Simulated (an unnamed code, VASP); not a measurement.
# Cr2SbP in two plane-wave programs, part 2 of 2

Aim: how closely do two programs agree when they are given the same cell, functional and k mesh? The cell is invented: As first built, before any earlier steps moved the atoms (in the runner's words): it takes the Cr2SbAs structure with some of its atoms replaced by other elements, volume scaled by an estimate. It may not be a known or stable phase. The cell is taken from a series of VASP runs on this material, whose earlier steps may have relaxed, scaled or displaced it; both programs get it as it stands.

VASP 6.6.1 and the unnamed code.

So far: The starting structure; the unnamed code: relaxation of cell and atoms, r2SCAN with D3(BJ), DFT+U.

### Step 3. VASP: relaxation of cell and atoms, r2SCAN with D3(BJ), DFT+U

Level of this step: r2SCAN with D3(BJ), DFT+U (Cr d 6.2 eV), spin-polarised from a ferromagnetic start; plane waves and PAW (Sb, Cr_pv, P); invented cell (VASP).

The same cell, functional, mesh and smearing now go to VASP, with its own data sets and cutoff.

Lines of VASP's logs that name or quote its potential files are left out.

The input, INCAR:

```
SYSTEM = Cr2SbP
PREC = Accurate
ENCUT = 400
EDIFF = 1E-06
NELM = 100
ISMEAR = -1
SIGMA = 0.05
LREAL = .FALSE.
ALGO = Normal
METAGGA = R2SCAN
IVDW = 12
VDW_S6 = 1
VDW_S8 = 0.78981345
VDW_A1 = 0.49484001
VDW_A2 = 5.73083694
LASPH = .TRUE.
NBANDS = 29
ISPIN = 2
MAGMOM = 0 3 3 0
LDAU = .TRUE.
LDAUTYPE = 2
LDAUL = -1 2 -1
LDAUU = 0 6.2 0
LDAUJ = 0 0 0
LDAUPRINT = 1
LMAXMIX = 4
LORBIT = 11
LWAVE = .FALSE.
LCHARG = .FALSE.
KPAR = 2
IBRION = 2
NSW = 60
ISIF = 3
EDIFFG = -0.01
```

The input, POSCAR:

```
Cr2SbP
1.0
    3.5905188203     -0.0000000360      0.0000000000
   -1.7952589682      3.1094800316      0.0000000000
    0.0000000000      0.0000000000      7.0353571317
Sb Cr P
1 2 1
Direct
    0.0000000000      0.0000000000      0.0000000000
    0.6666666700      0.3333333300      0.7115475594
    0.6666666700      0.3333333300      0.2884524406
    0.3333333300      0.6666666700      0.5000000000
```

The input, KPOINTS:

```
Automatic mesh
0
Gamma
7 7 3
0 0 0
```

PAW data sets: Sb, Cr_pv and P (PBE family, release 64).

Command:

```bash
mpirun -np 2 vasp_std
```

Numbers of over 12 decimals in the logs are rounded to 6 here.

What it wrote:

```text
[banner, memory and clock lines left out]
running    2 mpi-ranks, on    1 nodes
 distrk:  each k-point on    1 cores,    2 groups
 distr:  one band on    1 cores,    1 groups

 POSCAR found type information on POSCAR SbCrP
 POSCAR found :  3 types and       4 ions
|                                                                             |
|               ----> ADVICE to this user running VASP <----                  |
|                                                                             |
|     You enforced a specific xc type in the INCAR file but a different       |
|     [... a line on the potential file left out ...]
|     I HOPE YOU KNOW WHAT YOU ARE DOING!                                     |
|                                                                             |

 LDA part: xc-table for (None), standard interpolation
 POSCAR, INCAR and KPOINTS ok, starting setup
 FFT: planning ... GRIDC
 FFT: planning ... GRID_SOFT
 FFT: planning ... GRID
 WAVECAR not read
 entering main loop
       N       E                     dE             d eps       ncg     rms          rms(c)
DAV:   1     0.249469416510E+03    0.24947E+03   -0.15799E+04  2024   0.956E+02
DAV:   2    -0.475516723653E+02   -0.29702E+03   -0.28476E+03  1941   0.317E+02
DAV:   3    -0.616392701119E+02   -0.14088E+02   -0.13841E+02  2221   0.766E+01
DAV:   4    -0.618988036712E+02   -0.25953E+00   -0.25706E+00  2167   0.102E+01
DAV:   5    -0.619101064593E+02   -0.11303E-01   -0.11250E-01  2865   0.200E+00    0.151E+01
DAV:   6    -0.604251951975E+02    0.14849E+01   -0.41397E+01  2133   0.525E+01    0.238E+01
DAV:   7    -0.598041471482E+02    0.62105E+00   -0.63726E+00  2207   0.200E+01    0.999E+00
DAV:   8    -0.593412308371E+02    0.46292E+00   -0.19115E+00  2413   0.117E+01    0.460E+00
DAV:   9    -0.593529572674E+02   -0.11726E-01   -0.11279E+00  2375   0.762E+00    0.170E+00
DAV:  10    -0.593844908197E+02   -0.31534E-01   -0.13173E-01  2136   0.261E+00    0.108E+00
DAV:  11    -0.593853469622E+02   -0.85614E-03   -0.21668E-02  2474   0.109E+00    0.612E-01
DAV:  12    -0.593879487687E+02   -0.26018E-02   -0.10049E-02  2457   0.695E-01    0.259E-01
DAV:  13    -0.593895366707E+02   -0.15879E-02   -0.50618E-03  2394   0.437E-01    0.111E-01
DAV:  14    -0.593899650468E+02   -0.42838E-03   -0.70355E-04  2370   0.158E-01    0.799E-02
DAV:  15    -0.593900457443E+02   -0.80697E-04   -0.12736E-04  2457   0.104E-01    0.458E-02
DAV:  16    -0.593900614965E+02   -0.15752E-04   -0.95126E-05  2348   0.685E-02    0.335E-02
DAV:  17    -0.593900681084E+02   -0.66119E-05   -0.42957E-05  2235   0.380E-02    0.746E-03
DAV:  18    -0.593900646955E+02    0.34129E-05   -0.26250E-06  1615   0.849E-03    0.485E-03
DAV:  19    -0.593900655551E+02   -0.85964E-06   -0.24472E-07  1184   0.333E-03
   1 F= -.60384246E+02 E0= -.60379744E+02  d E =-.603842E+02  mag=     7.3037
[...]
2 F= -.60387216E+02 E0= -.60382604E+02  d E =-.296914E-02  mag=     7.3048
[...]
3 F= -.60388810E+02 E0= -.60383883E+02  d E =-.456324E-02  mag=     7.3056
[...]
4 F= -.60389221E+02 E0= -.60384038E+02  d E =-.411725E-03  mag=     7.3058
[...]
5 F= -.60389243E+02 E0= -.60383931E+02  d E =-.433423E-03  mag=     7.3059
 curvature:  -1.41 expect dE=-0.806E-03 dE for cont linesearch -0.145E-05
 trial: gam= 0.81126 g(F)=  0.147E-06 g(S)=  0.570E-03 ort = 0.278E-04 (trialstep = 0.103E+01)
 search vector abs. value=  0.111E-02
 bond charge predicted
       N       E                     dE             d eps       ncg     rms          rms(c)
DAV:   1    -0.594052077102E+02   -0.29208E-02   -0.17021E-01  2049   0.365E+00    0.794E-01
DAV:   2    -0.593978821070E+02    0.73256E-02   -0.25249E-02  2347   0.167E+00    0.555E-01
DAV:   3    -0.594004840774E+02   -0.26020E-02   -0.28594E-03  2323   0.377E-01    0.216E-01
DAV:   4    -0.593998431019E+02    0.64098E-03   -0.13692E-03  2315   0.347E-01    0.112E-01
DAV:   5    -0.593997094356E+02    0.13367E-03   -0.29571E-04  2207   0.103E-01    0.925E-02
DAV:   6    -0.593997409363E+02   -0.31501E-04   -0.12972E-04  2269   0.970E-02    0.723E-02
DAV:   7    -0.593997704096E+02   -0.29473E-04   -0.29818E-05  2288   0.516E-02    0.279E-02
DAV:   8    -0.593997382734E+02    0.32136E-04   -0.22558E-05  2402   0.355E-02    0.551E-03
DAV:   9    -0.593997306661E+02    0.76073E-05   -0.21585E-06  1657   0.974E-03    0.311E-03
DAV:  10    -0.593997316909E+02   -0.10248E-05   -0.21465E-07  1177   0.412E-03    0.197E-03
DAV:  11    -0.593997326326E+02   -0.94168E-06   -0.12759E-07  1148   0.237E-03
   6 F= -.60389657E+02 E0= -.60384325E+02  d E =-.413862E-03  mag=     7.3060
 trial-energy change:   -0.000414  1 .order   -0.000359   -0.000608   -0.000110
 step:   1.1567(harm=  1.2535)  dis= 0.00077  next Energy=   -60.389664 (dE=-0.421E-03)
 reached required accuracy - stopping structural energy minimisation
```

OUTCAR, selected parts (step 3):

```text
ion  position               nearest neighbor table
   1  0.000  0.000  0.000-   2 2.90   3 2.90   2 2.90   3 2.90   2 2.90   3 2.90
   2  0.667  0.333  0.712-   4 2.55   4 2.55   4 2.55   1 2.90   1 2.90   1 2.90   3 2.98
   3  0.667  0.333  0.288-   4 2.55   4 2.55   4 2.55   1 2.90   1 2.90   1 2.90   2 2.98
   4  0.333  0.667  0.500-   2 2.55   3 2.55   2 2.55   3 2.55   2 2.55   3 2.55

  LATTYP: Found a hexagonal cell.
 ALAT       =     3.5905188203
 C/A-ratio  =     1.9594263347

 Subroutine GETGRP returns: Found 12 space group operations
 (whereof 12 operations were pure point group operations)

The static configuration has the point symmetry D_3h.

 Found     16 irreducible k-points:

   k-points           NKPTS =     16   k-points in BZ     NKDIM =     16   number of bands    NBANDS=     29

   dimension x,y,z NGX =    24 NGY =   24 NGZ =   48
   dimension x,y,z NGXF=    48 NGYF=   48 NGZF=   96

   ENCUT  =  400.0 eV  29.40 Ry    5.42 a.u.   5.86  5.86 11.47*2*pi/ulx,y,z

   NELECT =      34.0000    total number of electrons

 k-points in reciprocal lattice and weights: Automatic mesh
   0.00000000  0.00000000  0.00000000       0.007
   0.14285714  0.00000000  0.00000000       0.041
   0.28571429  0.00000000  0.00000000       0.041
   0.42857143  0.00000000  0.00000000       0.041
   0.14285714  0.14285714  0.00000000       0.041
   0.28571429  0.14285714  0.00000000       0.082
   0.42857143  0.14285714  0.00000000       0.041
   0.28571429  0.28571429  0.00000000       0.041
   0.00000000  0.00000000  0.33333333       0.014
[...]
0.42857143  0.14285714  0.33333333       0.082
   0.28571429  0.28571429  0.33333333       0.082

 Edisp (eV)   -0.98696

atom =   2  type =  2  l = 2

 onsite density matrix

spin component  1

  0.8504 -0.0000 -0.0000  0.0930  0.0000
 -0.0000  0.7375 -0.0000  0.0000  0.0930
 -0.0000 -0.0000  0.9132 -0.0000 -0.0000
  0.0930  0.0000 -0.0000  0.7375  0.0000
  0.0000  0.0930 -0.0000  0.0000  0.8504

spin component  2

  0.0257  0.0000 -0.0000 -0.0220  0.0000
  0.0000  0.0456  0.0000  0.0000 -0.0220
 -0.0000  0.0000  0.0151  0.0000 -0.0000
 -0.0220  0.0000  0.0000  0.0456 -0.0000
  0.0000 -0.0220 -0.0000 -0.0000  0.0257

 occupancies and eigenvectors

  o =  0.0115  v =  0.0000  0.0000  0.0000  0.0000  0.0000 -0.2842  0.5102  0.0000 -0.1834  0.7907      0.0000  0.0000  0.0000  0.0000  0.0000  0.0000  0.0000  0.0000  0.0000  0.0000
  o =  0.0115  v =  0.0000  0.0000  0.0000  0.0000  0.0000 -0.7907 -0.1834 -0.0000 -0.5102 -0.2842      0.0000  0.0000  0.0000  0.0000  0.0000  0.0000  0.0000  0.0000  0.0000  0.0000
  o =  0.0151  v =  0.0000  0.0000  0.0000  0.0000  0.0000  0.0000  0.0000 -1.0000  0.0000  0.0000      0.0000  0.0000  0.0000  0.0000  0.0000  0.0000  0.0000  0.0000  0.0000  0.0000
  o =  0.0598  v =  0.0000  0.0000  0.0000  0.0000  0.0000  0.1834  0.7907  0.0000 -0.2842 -0.5102      0.0000  0.0000  0.0000  0.0000  0.0000  0.0000  0.0000  0.0000  0.0000  0.0000
  o =  0.0598  v =  0.0000  0.0000  0.0000  0.0000  0.0000 -0.5102  0.2842  0.0000  0.7907 -0.1834      0.0000  0.0000  0.0000  0.0000  0.0000  0.0000  0.0000  0.0000  0.0000  0.0000
  o =  0.6852  v = -0.1659 -0.8201  0.0000  0.2948  0.4615  0.0000  0.0000  0.0000  0.0000  0.0000      0.0000  0.0000  0.0000  0.0000  0.0000  0.0000  0.0000  0.0000  0.0000  0.0000
  o =  0.6852  v = -0.4615  0.2948 -0.0000  0.8201 -0.1659  0.0000  0.0000  0.0000  0.0000  0.0000      0.0000  0.0000  0.0000  0.0000  0.0000  0.0000  0.0000  0.0000  0.0000  0.0000
  o =  0.9027  v =  0.2948 -0.4615 -0.0000  0.1659 -0.8201  0.0000  0.0000  0.0000  0.0000  0.0000      0.0000  0.0000  0.0000  0.0000  0.0000  0.0000  0.0000  0.0000  0.0000  0.0000
  o =  0.9027  v =  0.8201  0.1659  0.0000  0.4615  0.2948  0.0000  0.0000  0.0000  0.0000  0.0000      0.0000  0.0000  0.0000  0.0000  0.0000  0.0000  0.0000  0.0000  0.0000  0.0000
  o =  0.9132  v =  0.0000  0.0000 -1.0000  0.0000  0.0000  0.0000  0.0000  0.0000  0.0000  0.0000      0.0000  0.0000  0.0000  0.0000  0.0000  0.0000  0.0000  0.0000  0.0000  0.0000

atom =   3  type =  2  l = 2

 onsite density matrix

spin component  1

  0.8504  0.0000 -0.0000 -0.0930  0.0000
  0.0000  0.7375  0.0000  0.0000 -0.0930
 -0.0000  0.0000  0.9132  0.0000 -0.0000
 -0.0930  0.0000  0.0000  0.7375 -0.0000
  0.0000 -0.0930 -0.0000 -0.0000  0.8504

spin component  2

  0.0257 -0.0000 -0.0000  0.0220  0.0000
 -0.0000  0.0456 -0.0000  0.0000  0.0220
 -0.0000 -0.0000  0.0151 -0.0000 -0.0000
  0.0220  0.0000 -0.0000  0.0456  0.0000
  0.0000  0.0220 -0.0000  0.0000  0.0257

 occupancies and eigenvectors

  o =  0.0115  v =  0.0000  0.0000  0.0000  0.0000  0.0000 -0.2842 -0.5102  0.0000  0.1834  0.7907      0.0000  0.0000  0.0000  0.0000  0.0000  0.0000  0.0000  0.0000  0.0000  0.0000
  o =  0.0115  v =  0.0000  0.0000  0.0000  0.0000  0.0000 -0.7907  0.1834 -0.0000  0.5102 -0.2842      0.0000  0.0000  0.0000  0.0000  0.0000  0.0000  0.0000  0.0000  0.0000  0.0000
  o =  0.0151  v =  0.0000  0.0000  0.0000  0.0000  0.0000  0.0000 -0.0000 -1.0000 -0.0000  0.0000      0.0000  0.0000  0.0000  0.0000  0.0000  0.0000  0.0000  0.0000  0.0000  0.0000
  o =  0.0598  v =  0.0000  0.0000  0.0000  0.0000  0.0000  0.1834 -0.7907  0.0000  0.2842 -0.5102      0.0000  0.0000  0.0000  0.0000  0.0000  0.0000  0.0000  0.0000  0.0000  0.0000
  o =  0.0598  v =  0.0000  0.0000  0.0000  0.0000  0.0000 -0.5102 -0.2842  0.0000 -0.7907 -0.1834      0.0000  0.0000  0.0000  0.0000  0.0000  0.0000  0.0000  0.0000  0.0000  0.0000
  o =  0.6852  v = -0.1659  0.8201  0.0000 -0.2948  0.4615  0.0000  0.0000  0.0000  0.0000  0.0000      0.0000  0.0000  0.0000  0.0000  0.0000  0.0000  0.0000  0.0000  0.0000  0.0000
  o =  0.6852  v = -0.4615 -0.2948 -0.0000 -0.8201 -0.1659  0.0000  0.0000  0.0000  0.0000  0.0000      0.0000  0.0000  0.0000  0.0000  0.0000  0.0000  0.0000  0.0000  0.0000  0.0000
  o =  0.9027  v =  0.2948  0.4615 -0.0000 -0.1659 -0.8201  0.0000  0.0000  0.0000  0.0000  0.0000      0.0000  0.0000  0.0000  0.0000  0.0000  0.0000  0.0000  0.0000  0.0000  0.0000
  o =  0.9027  v =  0.8201 -0.1659  0.0000 -0.4615  0.2948  0.0000  0.0000  0.0000  0.0000  0.0000      0.0000  0.0000  0.0000  0.0000  0.0000  0.0000  0.0000  0.0000  0.0000  0.0000
  o =  0.9132  v =  0.0000 -0.0000 -1.0000 -0.0000  0.0000  0.0000  0.0000  0.0000  0.0000  0.0000      0.0000  0.0000  0.0000  0.0000  0.0000  0.0000  0.0000  0.0000  0.0000  0.0000

 average (electrostatic) potential at core
       1 -90.4749       2 -72.6582       3 -72.6582       4 -83.6077

 E-fermi :   7.2210

 spin component 1
 k-point     1 :       0.0000    0.0000    0.0000
  band No.  band energies     occupation
    ...
     15       3.9472      1.00000
     16       4.2505      1.00000
     17       4.2505      1.00000
     18       5.4701      1.00000
     19       5.4701      1.00000
     20       7.3034      0.16140
     21       9.6131      0.00000
     22       9.6131      0.00000
     23      10.1380      0.00000
     24      10.1585      0.00000
    ...

 k-point     2 :       0.1429    0.0000    0.0000
  band No.  band energies     occupation
    ...
     15       3.9654      1.00000
     16       4.1574      1.00000
     17       4.1637      1.00000
     18       5.1380      1.00000
     19       5.4715      1.00000
     20       7.9032      0.00000
     21       8.0148      0.00000
     22       9.1156      0.00000
     23       9.6632      0.00000
     24      10.1531      0.00000
    ...

 k-point     3 :       0.2857    0.0000    0.0000
  band No.  band energies     occupation
    ...
     16       4.0044      1.00000
     17       4.1369      1.00000
     18       4.7639      1.00000
     19       5.4937      1.00000
     20       5.7630      1.00000
     21       7.9420      0.00000
     22       8.0648      0.00000
     23       8.8016      0.00000
     24      10.1514      0.00000
     25      10.1535      0.00000
    ...

 k-point     4 :       0.4286    0.0000    0.0000
  band No.  band energies     occupation
    ...
     17       4.4040      1.00000
     18       4.6805      1.00000
     19       4.9373      1.00000
     20       5.5399      1.00000
     21       7.0430      0.97233
     22       7.2560      0.33187
     23       8.1524      0.00000
     24      10.1532      0.00000
     25      10.1595      0.00000
     26      10.4695      0.00000
    ...

 k-point     5 :       0.1429    0.1429    0.0000
  band No.  band energies     occupation
    ...
     16       3.9960      1.00000
     17       4.1688      1.00000
     18       4.8398      1.00000
     19       5.4915      1.00000
     20       6.5464      1.00000
     21       7.4253      0.01653
     22       8.6519      0.00000
     23       9.4212      0.00000
     24       9.4707      0.00000
     25      10.1529      0.00000
    ...

 k-point     6 :       0.2857    0.1429    0.0000
  band No.  band energies     occupation
    ...
     17       4.3385      1.00000
     18       4.6580      1.00000
     19       5.1109      1.00000
     20       5.6627      1.00000
     21       6.3477      1.00000
     22       7.8420      0.00000
     23       8.8633      0.00000
     24       9.0823      0.00000
     25      10.1422      0.00000
     26      10.1563      0.00000
    ...

 Edisp (eV)   -0.98992

  Total      -0.01915    -0.01915     0.01166    -0.00000     0.00000     0.00000
  in kB      -0.38897    -0.38897     0.23686    -0.00000     0.00000     0.00000
  external pressure =       -0.18 kB  Pullay stress =        0.00 kB

  energy-cutoff  :      400.00
  volume of cell :       78.88
      direct lattice vectors                 reciprocal lattice vectors
     3.577321535 -0.000000038 -0.000000000     0.279538754  0.161391760 -0.000000000
    -1.788660329  3.098050853  0.000000000     0.000000003  0.322783600 -0.000000000
     0.000000000 -0.000000000  7.117328369     0.000000000 -0.000000000  0.140502159

 POSITION                                       TOTAL-FORCE (eV/Angst)
 -----------------------------------------------------------------------------------
      0.00000     -0.00000      7.11733         0.000000     -0.000000      0.000000
      1.78866      1.03268      5.03796        -0.000000     -0.000000     -0.000378
      1.78866      1.03268      2.07937         0.000000     -0.000000      0.000378
      0.00000      2.06537      3.55866         0.000000      0.000000      0.000000
 -----------------------------------------------------------------------------------
    total drift:                               -0.000033      0.000022      0.000000

  FREE ENERGIE OF THE ION-ELECTRON SYSTEM (eV)
  ---------------------------------------------------
  free  energy   TOTEN  =       -60.3896569520 eV

  energy  without entropy=      -60.3789937591  energy(sigma->0) =      -60.38432536

 reached required accuracy - stopping structural energy minimisation

 total charge
# of ion       s       p       d       tot
------------------------------------------
    1        1.158   1.263   0.028   2.450
    2        0.285   6.174   4.224  10.682
    3        0.285   6.174   4.224  10.682
    4        1.023   1.535   0.000   2.558
--------------------------------------------------
tot          2.750  15.146   8.476  26.373

 magnetization (x)
# of ion       s       p       d       tot
------------------------------------------
    1       -0.008  -0.172   0.005  -0.176
    2        0.044   0.021   3.916   3.981
    3        0.044   0.021   3.916   3.981
    4       -0.049  -0.429   0.000  -0.478
--------------------------------------------------
tot          0.031  -0.559   7.837   7.309

[... 6 further parts left out ...]
```

CONTCAR:

```
Cr2SbP
   1.00000000000000
     3.5773215348428615   -0.0000000376073270   -0.0000000000000000
    -1.7886603286024383    3.0980508534152298    0.0000000000000000
     0.0000000000000000   -0.0000000000000000    7.1173283687247375
  Sb              Cr              P
     1     2     1
Direct
     0.0000000000000000    0.0000000000000000    1.0000000000000000
     0.6666666699999979    0.3333333300000021    0.7078437096408593
     0.6666666699999979    0.3333333300000021    0.2921562903591409
     0.3333333300000021    0.6666666699999979    0.5000000000000000
```

A U on the itinerant d states of such a compound is hard to justify; it moves the bands at the Fermi level and favours large moments.

### Step 4. Side by side

Known differences besides the potentials themselves: U acts on the PAW sphere in VASP and on atomic orbitals in the unnamed code, so only states and trends compare; VASP keeps PBE cores, the unnamed code makes them for the functional; both relaxations stop at a tolerance, which leaves soft axes loose, and VASP keeps its plane-wave basis; the data sets hold 48 valence electrons in the unnamed code (default PAW (the set named soft_2) files) and 34 in VASP; the cutoff is 500 eV in the unnamed code and 400 eV in VASP; the unnamed code adds a Pulay correction to the stress that steers its cell, VASP none; site moments are counted in spheres of each program's own size. Total energies have different zeros and are not compared.

Both answers:

| quantity | unnamed code | VASP | difference |
| --- | --- | --- | --- |
| volume (Å³) | 82.21 | 78.88 | +4.23 % |
| edge a after relaxation, in the typed setting (Å) | 3.566 | 3.577 | -0.31 % |
| edge c after relaxation, in the typed setting (Å) | 7.464 | 7.117 | +4.88 % |
| total moment (μB) | 7.33 | 7.31 | +0.02 |
| moment on Cr2 (μB) | 3.86 | 3.98 | -0.12 |
| moment on Cr3 (μB) | 3.86 | 3.98 | -0.12 |
| moment on P4 (μB) | -0.70 | -0.48 | -0.22 |
| moment on Sb1 (μB) | -0.33 | -0.18 | -0.15 |

The walks stopped with -0.03 GPa left in the unnamed code and -0.02 GPa in VASP; each walk ends within a tolerance, so the volume difference is uncertain by about these residues over the bulk modulus, most in soft cells.

### Step 5. Summary of results

* difference in edge c after relaxation, in the typed setting (relaxation of cell and atoms, r2SCAN with D3(BJ), DFT+U): 4.9 %

The difference in edge c after relaxation, in the typed setting is 4.9 % (relaxation of cell and atoms, r2SCAN with D3(BJ), DFT+U). How closely two codes agree says nothing of how well the functional describes the real material.

[Lines on the potential files, build, host, timing and source positions are cut from VASP's logs without a mark.]

[Logs are printed without paths, hosts, clocks, repeated set-up lines and the standing remarks that a program may print on its own settings, such as how far it seeks lower states.]

[Hosts, paths, dates, database ids (printed as entryN), source tags and the programs' standing remarks are cut or masked in the printed files.]
